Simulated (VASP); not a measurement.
# Li3Ag (Fm-3m) in VASP: a series of runs

The runs below take Li3Ag through single point, with r2SCAN.

All numbers are computed with VASP 6.6.1; they aren't measurements. Logs are shortened: lines on timing, memory, paths and dates and some standing lists are left out, and cuts for length are marked.

## 1. The cell of the first run

Symmetry: Fm-3m, No. 225, cubic system. The conventional cell has a = 6.404 Å, b = 6.404 Å, c = 6.404 Å, α = 90.00°, β = 90.00°, γ = 90.00°. Within 3.7 Å of Li (site symmetry -43m) lie 10 Li at 2.77 to 3.20 Å and 4 Ag at 2.77 Å. Within 3.7 Å of Li (site symmetry m-3m) lie 8 Li at 2.77 Å and 6 Ag at 3.20 Å. Within 3.7 Å of Ag (site symmetry m-3m) lie 14 Li at 2.77 to 3.20 Å.

## 2. Single point, r2SCAN

POSCAR

```
Li3Ag
1.0
    0.0000000000      3.2019500000      3.2019500000
    3.2019500000      0.0000000000      3.2019500000
    3.2019500000      3.2019500000      0.0000000000
Li Ag
3 1
Direct
    0.2500000000      0.2500000000      0.2500000000
    0.7500000000      0.7500000000      0.7500000000
    0.5000000000      0.5000000000      0.5000000000
    0.0000000000      0.0000000000      0.0000000000
```

INCAR.step1

```
PREC = Accurate
ENCUT = 830
ISMEAR = 1
SIGMA = 0.1
LREAL = False
LASPH = True
NELM = 120
NBANDS = 18
GGA = PE
ALGO = Normal
EDIFF = 1E-5
LWAVE = True
LCHARG = False
GGA_COMPAT = False
```

INCAR.step2

```
PREC = Accurate
ENCUT = 830
EDIFF = 1E-6
ISMEAR = 1
SIGMA = 0.1
LREAL = False
LASPH = True
NELM = 120
ALGO = Normal
ISIF = 2
LWAVE = False
LCHARG = True
METAGGA = R2SCAN
LMIXTAU = True
LELF = True
LVHAR = True
NBANDS = 18
ISTART = 1
GGA_COMPAT = False
```

KPOINTS

```
regular mesh
0
Gamma
  3 3 3
```

Potentials or basis: VASP PAW PBE potentials, release 64 (Li_sv, Ag).

Launch:

```bash
$ cat potpaw_PBE.64/Li_sv/POTCAR potpaw_PBE.64/Ag/POTCAR > POTCAR
$ cp INCAR.step1 INCAR
$ mpirun -np 1 vasp_std > vasp.out
$ cp INCAR.step2 INCAR
$ mpirun -np 1 vasp_std > vasp.out
```

OUTCAR:

```text
PREC = Accurate
   ENCUT = 830
   EDIFF = 1E-6
   ISMEAR = 1
   LREAL = False
   LASPH = True
   NELM = 120
   ISIF = 2
   METAGGA = R2SCAN
   ISTART = 1

 ion  position               nearest neighbor table
   1  0.250  0.250  0.250-   4 2.77   4 2.77   4 2.77   4 2.77
   2  0.750  0.750  0.750-   4 2.77   4 2.77   4 2.77   4 2.77
   3  0.500  0.500  0.500-
   4  0.000  0.000  0.000-   2 2.77   2 2.77   2 2.77   1 2.77   2 2.77   1 2.77   1 2.77   1 2.77

  LATTYP: Found a face centered cubic cell.
 ALAT       =     6.4039000000

  Lattice vectors:

 A1 = (   0.0000000000,   3.2019500000,   3.2019500000)
 A2 = (   3.2019500000,   0.0000000000,   3.2019500000)
 A3 = (   3.2019500000,   3.2019500000,   0.0000000000)

Analysis of symmetry for initial positions (statically):
=====================================================================
 Subroutine PRICEL returns:
 Original cell was already a primitive cell.

 Routine SETGRP: Setting up the symmetry group for a
 face centered cubic supercell.

 Subroutine GETGRP returns: Found 48 space group operations
 (whereof 48 operations were pure point group operations)
 out of a pool of 48 trial point group operations.

The static configuration has the point symmetry O_h .

Analysis of symmetry for dynamics (positions and initial velocities):
=====================================================================
 Subroutine PRICEL returns:
 Original cell was already a primitive cell.

 Routine SETGRP: Setting up the symmetry group for a
 face centered cubic supercell.

 Subroutine GETGRP returns: Found 48 space group operations
 (whereof 48 operations were pure point group operations)
 out of a pool of 48 trial point group operations.

The dynamic configuration has the point symmetry O_h .

 Subroutine INISYM returns: Found 48 space group operations
 (whereof 48 operations are pure point group operations),
 and found     1 'primitive' translations

----------------------------------------------------------------------------------------

                                     Primitive cell

  volume of cell :      65.6559

  direct lattice vectors                    reciprocal lattice vectors
     0.000000000  3.201950000  3.201950000    -0.156154843  0.156154843  0.156154843
     3.201950000  0.000000000  3.201950000     0.156154843 -0.156154843  0.156154843
     3.201950000  3.201950000  0.000000000     0.156154843  0.156154843 -0.156154843

  length of vectors
     4.528241116  4.528241116  4.528241116     0.270468122  0.270468122  0.270468122

  position of ions in fractional coordinates (direct lattice)
     0.250000000  0.250000000  0.250000000
     0.750000000  0.750000000  0.750000000
     0.500000000  0.500000000  0.500000000
     0.000000000  0.000000000  0.000000000

  ion indices of the primitive-cell ions
   primitive index   ion index
                 1           1
                 2           2
                 3           3
                 4           4

----------------------------------------------------------------------------------------

 KPOINTS: regular mesh

Automatic generation of k-mesh.
 Grid dimensions read from file:
 generate k-points for:    3    3    3

 Generating k-lattice:

  Cartesian coordinates                     Fractional coordinates (reciprocal lattice)
    -0.052051614  0.052051614  0.052051614     0.333333333  0.000000000  0.000000000
     0.052051614 -0.052051614  0.052051614     0.000000000  0.333333333  0.000000000
     0.052051614  0.052051614 -0.052051614     0.000000000  0.000000000  0.333333333

  Length of vectors
     0.090156041  0.090156041  0.090156041

  Shift w.r.t. Gamma in fractional coordinates (k-lattice)
     0.000000000  0.000000000  0.000000000

 Subroutine IBZKPT returns following result:
 ===========================================

 Found      4 irreducible k-points:

 Following reciprocal coordinates:
            Coordinates               Weight
  0.000000  0.000000  0.000000      1.000000
  0.333333  0.000000  0.000000      8.000000
  0.333333  0.333333  0.000000      6.000000
 -0.333333  0.333333  0.000000     12.000000
   k-points           NKPTS =      4   k-points in BZ     NKDIM =      4   number of bands    NBANDS=     18
   number of dos      NEDOS =    301   number of ions     NIONS =      4
   total plane-waves  NPLWV = 110592
   dimension x,y,z NGX =    48 NGY =   48 NGZ =   48
   dimension x,y,z NGXF=    96 NGYF=   96 NGZF=   96
   ions per type =               3   1
   NGX,Y,Z   is equivalent  to a cutoff of  17.62, 17.62, 17.62 a.u.
   NGXF,Y,Z  is equivalent  to a cutoff of  35.24, 35.24, 35.24 a.u.
 SYSTEM =  unknown system
   PREC   = accura    normal or accurate (medium, high low for compatibility)
   ISTART =      1    job   : 0-new  1-cont  2-samecut
   ICHARG =      0    charge: 1-file 2-atom 10-const
   ISPIN  =      1    spin polarized calculation?
   LNONCOLLINEAR =      F non collinear calculations
   LSORBIT =      F    spin-orbit coupling
   LASPH  =      T    aspherical Exc in radial PAW
   ENCUT  =  830.0 eV  61.00 Ry    7.81 a.u.  10.64 10.64 10.64*2*pi/ulx,y,z
   NELM   =    120;   NELMIN=  2; NELMDL=  0     # of ELM steps
   EDIFF  = 0.1E-05   stopping-criterion for ELM
   LREAL  =      F    real-space projection
   EDIFFG = 0.1E-04   stopping-criterion for IOM
   NSW    =      0    number of steps for IOM
   IBRION =     -1    ionic relax: 0-MD 1-quasi-New 2-CG
   NFREE  =      0    steps in history (QN), initial steepest desc. (CG)
   ISIF   =      2    stress and relaxation
   ISYM   =      2    0-nonsym 1-usesym 2-fastsym
   POTIM  = 0.5000    time-step for ionic-motion
   TEBEG  =    0.0;   TEEND  =   0.0 temperature during run
   PSTRESS=    0.0 pullay stress
   NELECT =      20.0000    total number of electrons
   NUPDOWN=      -1.0000    fix difference up-down
   EMIN   =  10.00;   EMAX   =-10.00  energy-range for DOS
   EFERMI =   0.00;   METHOD = LEGACY
   ISMEAR =     1;   SIGMA  =   0.10  broadening in eV -4-tet -1-fermi 0-gaus
   EFERMI_NEDOS =   21; number of points for ismear=-14 and -15
   IALGO  =     38    algorithm
   IMIX   =      4    mixing-type and parameters
     AMIX     =   0.40;   BMIX     =  1.00
     AMIX_MAG =   1.60;   BMIX_MAG =  1.00
  volume/ion in A,a.u.               =      16.41       110.77
  Fermi-wavevector in a.u.,A,eV,Ry     =   1.101523  2.081577 16.508672  1.213353
  Thomas-Fermi vector in A             =   2.237952
   LORBIT       =      0    0 simple, 1 ext, 2 COOP (PROOUT), +10 PAW based schemes
   METAGGA = R2SCAN    functional components
   LHFCALC =     F    Hartree Fock is set to
   AEXX    =    0.0000 exact exchange contribution
   IVDW    =     0    specifies the selected vdW correction
   LEPSILON=     F    determine dielectric tensor
   LRPA    =     F    only Hartree local field effects (RPA)
 non-spin polarized calculation
 Methfessel and Paxton  Order N= 1 SIGMA  =   0.10
  energy-cutoff  :      830.00
  volume of cell :       65.66
 maximum number of plane-waves:      3578
 NGX is ok and might be reduce to    42
   NGX = 21   NGY = 21   NGZ = 21

 number of electron      20.0000006 magnetization

 Free energy of the ion-electron system (eV)
  ---------------------------------------------------
  ext. energy  EPLUGINS =         0.00000000
  ---------------------------------------------------
  free energy    TOTEN  =       -28.92646666 eV

  energy without entropy =      -28.91414675  energy(sigma->0) =      -28.92236002

 E-fermi :   2.5142     XC(G=0):  -9.4404

 val. band max:        2.5092180228   @ k =   0.3333   0.0000   0.0000
 cond. band min:       3.8481055272   @ k =   0.3333   0.3333   0.0000
 fundamental gap:      1.3388875044
 Fermi energy:         2.5141765170

 k-point     1 :       0.0000    0.0000    0.0000
  band No.  band energies     occupation
      1     -44.8320      2.00000
      2     -44.5174      2.00000
      3     -44.5071      2.00000
      4      -2.3078      2.00000
      5      -1.8635      2.00000
      6      -1.8635      2.00000
[... 10 lines left out ...]
     17      10.3106      0.00000
     18      10.3106      0.00000

 k-point     2 :       0.3333    0.0000    0.0000
  band No.  band energies     occupation
      1     -44.8307      2.00000
      2     -44.5154      2.00000
      3     -44.5101      2.00000
      4      -1.9390      2.00000
      5      -1.8188      2.00000
      6      -1.8188      2.00000
[... 10 lines left out ...]
     17      11.8299      0.00000
     18      11.8299      0.00000

 k-point     3 :       0.3333    0.3333    0.0000
  band No.  band energies     occupation
      1     -44.8302      2.00000
      2     -44.5157      2.00000
      3     -44.5101      2.00000
      4      -1.9360      2.00000
      5      -1.8642      2.00000
      6      -1.6545      2.00000
[... 10 lines left out ...]
     17      14.7597      0.00000
     18      14.9816      0.00000

 k-point     4 :      -0.3333    0.3333    0.0000
  band No.  band energies     occupation
      1     -44.8298      2.00000
      2     -44.5131      2.00000
      3     -44.5130      2.00000
      4      -1.8985      2.00000
      5      -1.7218      2.00000
      6      -1.6842      2.00000
[... 10 lines left out ...]
     17      13.2736      0.00000
     18      13.2881      0.00000

------------------------ aborting loop because EDIFF is reached ----------------------------------------

  FORCE on cell =-STRESS in cart. coord.  units (eV):
  Direction    XX          YY          ZZ          XY          YZ          ZX
  --------------------------------------------------------------------------------------
  -------------------------------------------------------------------------------------
  Total        0.2762997      0.2762997      0.2762997      0.0000000      0.0000000     -0.0000000
  in kB        6.7424442      6.7424442      6.7424442      0.0000000      0.0000000     -0.0000000
  external PRESSURE =       6.7424442 kB  Pullay stress =       0.0000000 kB

 VOLUME and BASIS-vectors are now :
 -----------------------------------------------------------------------------
  energy-cutoff  :      830.00
  volume of cell :       65.66
      direct lattice vectors                 reciprocal lattice vectors
     0.000000000  3.201950000  3.201950000    -0.156154843  0.156154843  0.156154843
     3.201950000  0.000000000  3.201950000     0.156154843 -0.156154843  0.156154843
     3.201950000  3.201950000  0.000000000     0.156154843  0.156154843 -0.156154843

 POSITION                                       TOTAL-FORCE (eV/Angst)
 -----------------------------------------------------------------------------------
      1.60098      1.60098      1.60098         0.000000     -0.000000      0.000000
      4.80293      4.80293      4.80293        -0.000000      0.000000     -0.000000
      3.20195      3.20195      3.20195         0.000000     -0.000000     -0.000000
      0.00000      0.00000      0.00000         0.000000     -0.000000     -0.000000
 -----------------------------------------------------------------------------------
    total drift:                               -0.000000     -0.000000     -0.000000

  FREE ENERGIE OF THE ION-ELECTRON SYSTEM (eV)
  ---------------------------------------------------
  free  energy   TOTEN  =       -28.9264666561 eV

  energy  without entropy=      -28.9141467469  energy(sigma->0) =      -28.92236002
```

Wall time 2.4 min (1 thread of Intel Xeon (Emerald Rapids), shared host); peak memory 0.35 GiB.

What came out:

| Property | Result |
| --- | --- |
| Free energy | -28.9265 eV |
| Pressure | 0.7 GPa |
| Band gap on the k mesh | zero (bands 10 and 11 overlap by 4.85 eV) |

Caveat: the k points lie up to 0.57 Å⁻¹ apart, too coarse for converged energies and pressures of a metal; the PAW data sets were made with another functional, which shifts forces and pressure a little.

## 3. Single point, r2SCAN

POSCAR is that of step 2.

INCAR.step1

```
SYSTEM = Li3Ag
PREC     = Accurate       ! precision mode
ENCUT    = 830            ! plane-wave cutoff, eV
ISMEAR   = 1              ! smearing method
SIGMA    = 0.1            ! smearing width, eV
LREAL    = .FALSE.        ! projectors in reciprocal space
LASPH    = .TRUE.         ! aspherical terms in the spheres
NELM     = 120            ! most SCF steps
NBANDS   = 18             ! bands
GGA      = PE             ! functional
ALGO     = Normal         ! electronic algorithm
EDIFF    = 1E-5           ! SCF threshold, eV
LWAVE    = .TRUE.         ! write WAVECAR
LCHARG   = .FALSE.        ! write CHGCAR
GGA_COMPAT= .FALSE.
```

INCAR.step2

```
SYSTEM = Li3Ag
PREC     = Accurate       ! precision mode
ENCUT    = 830            ! plane-wave cutoff, eV
EDIFF    = 1E-6           ! SCF threshold, eV
ISMEAR   = 1              ! smearing method
SIGMA    = 0.1            ! smearing width, eV
LREAL    = .FALSE.        ! projectors in reciprocal space
LASPH    = .TRUE.         ! aspherical terms in the spheres
NELM     = 120            ! most SCF steps
ALGO     = Normal         ! electronic algorithm
ISIF     = 2              ! what is computed and relaxed
LWAVE    = .FALSE.        ! write WAVECAR
LCHARG   = .FALSE.        ! write CHGCAR
METAGGA  = R2SCAN         ! meta-GGA
LMIXTAU  = .TRUE.       
NBANDS   = 18             ! bands
ISTART   = 1            
GGA_COMPAT= .FALSE.
```

KPOINTS

```
regular mesh
0
G
  3 3 3
  0 0 0
```

Potentials or basis: VASP PAW PBE potentials, release 64 (Li_sv, Ag).

Launch:

```bash
$ cat potpaw_PBE.64/Li_sv/POTCAR potpaw_PBE.64/Ag/POTCAR > POTCAR
$ cp INCAR.step1 INCAR
$ mpirun -np 1 vasp_std > vasp.out
$ cp INCAR.step2 INCAR
$ mpirun -np 1 vasp_std > vasp.out
```

It took 2.4 min on 1 thread of Intel Xeon 8481C, shared host; peak memory 0.35 GiB.

Results (log left out):

- Free energy: -28.9265 eV
- Pressure: 0.7 GPa
- Band gap on the k mesh: zero (bands 10 and 11 overlap by 4.85 eV)

Levels at points of the mesh, in eV from the Fermi level:
| k point | band 5 | band 6 | band 7 | band 8 | band 9 | band 10 | band 11 | band 12 | band 13 | band 14 |
| --- | --- | --- | --- | --- | --- | --- | --- | --- | --- | --- |
| (0.00, 0.00, 0.00) | -4.38 | -4.38 | -4.38 | -4.13 | -4.13 | 4.80 | 4.80 | 4.80 | 5.94 | 5.94 |

Caveat: the k points lie up to 0.57 Å⁻¹ apart, too coarse for converged energies and pressures of a metal; the PAW data sets were made with another functional, which shifts forces and pressure a little.

[end of part 1 of 2]

The gap in the log of VASP goes by the Fermi energy; the results here count the filled bands.